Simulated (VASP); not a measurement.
**Si: single point with PBE**

Crystal: Si.

```xyz
16
Lattice="0.0000 0.0000 6.3650 7.7026 0.0000 0.0000 -3.8513 6.6706 0.0000" Properties=species:S:1:pos:R:3 pbc="T T T"
Si    0.0000    2.2235    0.4006
Si   -1.9256    5.5588    0.4006
Si    3.8513    2.2235    0.4006
Si    1.9256    5.5588    0.4006
Si    1.9256    1.1118    3.5831
Si    0.0000    4.4471    3.5831
Si    5.7769    1.1118    3.5831
Si    3.8513    4.4471    3.5831
Si    0.0000    2.2235    2.7820
Si   -1.9256    5.5588    2.7820
Si    3.8513    2.2235    2.7820
Si    1.9256    5.5588    2.7820
Si    1.9256    1.1118    5.9645
Si    0.0000    4.4471    5.9645
Si    5.7769    1.1118    5.9645
Si    3.8513    4.4471    5.9645
```

This isn't the form of Si at room conditions, which is diamond.

```
Program                : VASP 6.6.1
Task                   : single point
Functional             : PBE
Potentials or basis    : VASP PAW PBE potentials, release 64 (Si)
Cutoff                 : 520 eV
k mesh                 : 5 × 4 × 4
Occupations            : gaussian, width 0.02 eV
Spin                   : no spin polarisation
Dipole correction      : no
Further INCAR settings : LREAL = Auto; ALGO = Normal; EDIFF = 1e-06; NBANDS = 46
```

```json
{
 "Pressure": "0.0 GPa",
 "Largest force": "0.004 eV/Å",
 "Band gap on the k mesh": "0.45 eV"
}
```

Forces on the atoms (eV/Å):
```
Si   0.000  0.000  0.004
Si   0.000  0.000  0.004
Si   0.000  0.000  0.004
Si   0.000  0.000  0.004
Si   0.000  0.000  0.004
Si   0.000  0.000  0.004
Si   0.000  0.000  0.004
Si   0.000  0.000  0.004
Si   0.000  0.000 -0.004
Si   0.000  0.000 -0.004
Si   0.000  0.000 -0.004
Si   0.000  0.000 -0.004
Si   0.000  0.000 -0.004
Si   0.000  0.000 -0.004
Si   0.000  0.000 -0.004
Si   0.000  0.000 -0.004
```

Levels at points of the mesh, in eV from the valence-band top:
```csv
k point,band 29,band 30,band 31,band 32,band 33,band 34,band 35,band 36
"(0.00, 0.00, 0.00)",-1.42,-0.33,0.00,0.00,0.45,0.45,0.45,0.99
"(0.00, 0.50, 0.00)",-1.36,-1.36,-0.86,-0.86,1.06,1.06,1.42,1.42
```

Wall time 2.3 min on 1 thread of Intel(R) Xeon(R) 6975P-C (Granite Rapids), on a shared host, peak memory 0.42 GiB.

Caveat: an odd mesh through Γ misses points on the zone boundary, where band edges can lie.
